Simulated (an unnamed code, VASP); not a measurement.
This is a calculation of HfMg3 for the unnamed code.

File input.yaml:

```yaml
crystal:
  lattice:
    - [4.433376, 0.0, 0.0]
    - [0.0, 4.433376, 0.0]
    - [0.0, 0.0, 4.433376]
  atoms:
    - { symbol: Hf, position: [-0.008807, -0.008825, 0.007964] }
    - { symbol: Mg, position: [0.007285, 0.505212, 0.506485] }
    - { symbol: Mg, position: [0.508187, -0.014912, 0.504606] }
    - { symbol: Mg, position: [0.501655, 0.500855, 0.000506] }
hamiltonian:
  xc: pbe
  pseudopotentials: { kind: paw }
kpoints:
  mp_grid: { grid: [6, 6, 6] }
scf:
  occupations: { method: fermi_dirac, width: 0.05 }
output:
  forces: true
  stress: true
  eigenvalues: true
```

Potentials or basis: unnamed-code PAW.

The run is started by

```console
$ dft run input.yaml --threads 2 --pin off --max-ram 5120MiB --backend cpu --events-out ev --progress --plain --runs-dir out
```

Q: Set up the same calculation for VASP 6.6.1. Potentials there: VASP PAW PBE potentials, release 64 (Hf_pv, Mg).

A: As run (the cutoff follows the program's own potentials):

Contents of INCAR:

```
  PREC = Accurate
  ENCUT = 520
  EDIFF = 1E-7
  ISMEAR = -1
  SIGMA = 0.05
  LREAL = F
  LASPH = T
  NELM = 60
  ALGO = Normal
  ISIF = 2
  LWAVE = F
  LCHARG = F
  GGA = PE
  NBANDS = 16
```

KPOINTS

```
regular mesh
0
Gamma
  6 6 6
```

Contents of POSCAR:

```
HfMg3
1.0
    4.4333760000      0.0000000000      0.0000000000
    0.0000000000      4.4333760000      0.0000000000
    0.0000000000      0.0000000000      4.4333760000
Hf Mg
1 3
Direct
   -0.0088070000     -0.0088250000      0.0079640000
    0.0072850000      0.5052120000      0.5064850000
    0.5081870000     -0.0149120000      0.5046060000
    0.5016550000      0.5008550000      0.0005060000
```

Potentials or basis: VASP PAW PBE potentials, release 64 (Hf_pv, Mg).

The run is started by

```bash
$ cat potpaw_PBE.64/Hf_pv/POTCAR potpaw_PBE.64/Mg/POTCAR > POTCAR
$ mpirun -np 1 vasp_std > vasp.out
```

Both were run:

|  | VASP | unnamed code | unnamed code less VASP |
| --- | --- | --- | --- |
| gap on the k mesh at the Fermi level (eV) | none | none | - |
| pressure (GPa) | 0.1 | 0.2 | +0.11 |
| largest component of the traceless stress (GPa) | 0.06 | 0.06 | 0.000 |
| rms of the force components (eV/Å) | 0.211 | 0.211 | 0.0000 |

Atom by atom the forces differ by 0.000 eV/Å (rms over components). A gap of «none» marks a metal or a gap that the smearing closes. The two sets of potentials don't hold the same shells in valence.

The runs have no spin-orbit coupling, so splittings on Hf are missing.

Cost of the runs:

|  | unnamed code | VASP |
| --- | --- | --- |
| wall time | 21 s | not given |
| run on | 2 threads | 1 core |
| processor | Intel Xeon at 2.5 GHz (Skylake/Cascade Lake) | Intel Xeon Platinum 8488C (Sapphire Rapids) |
| launch command | `dft run input.yaml --threads 2 --pin off --max-ram 5120MiB --backend cpu --events-out ev --progress --plain --runs-dir out` | `mpirun -np 1 vasp_std > vasp.out` |

Each time is that of a single run on a shared host, so it is rough. A run may also have computed things that aren't shown. The unnamed code was a development build.
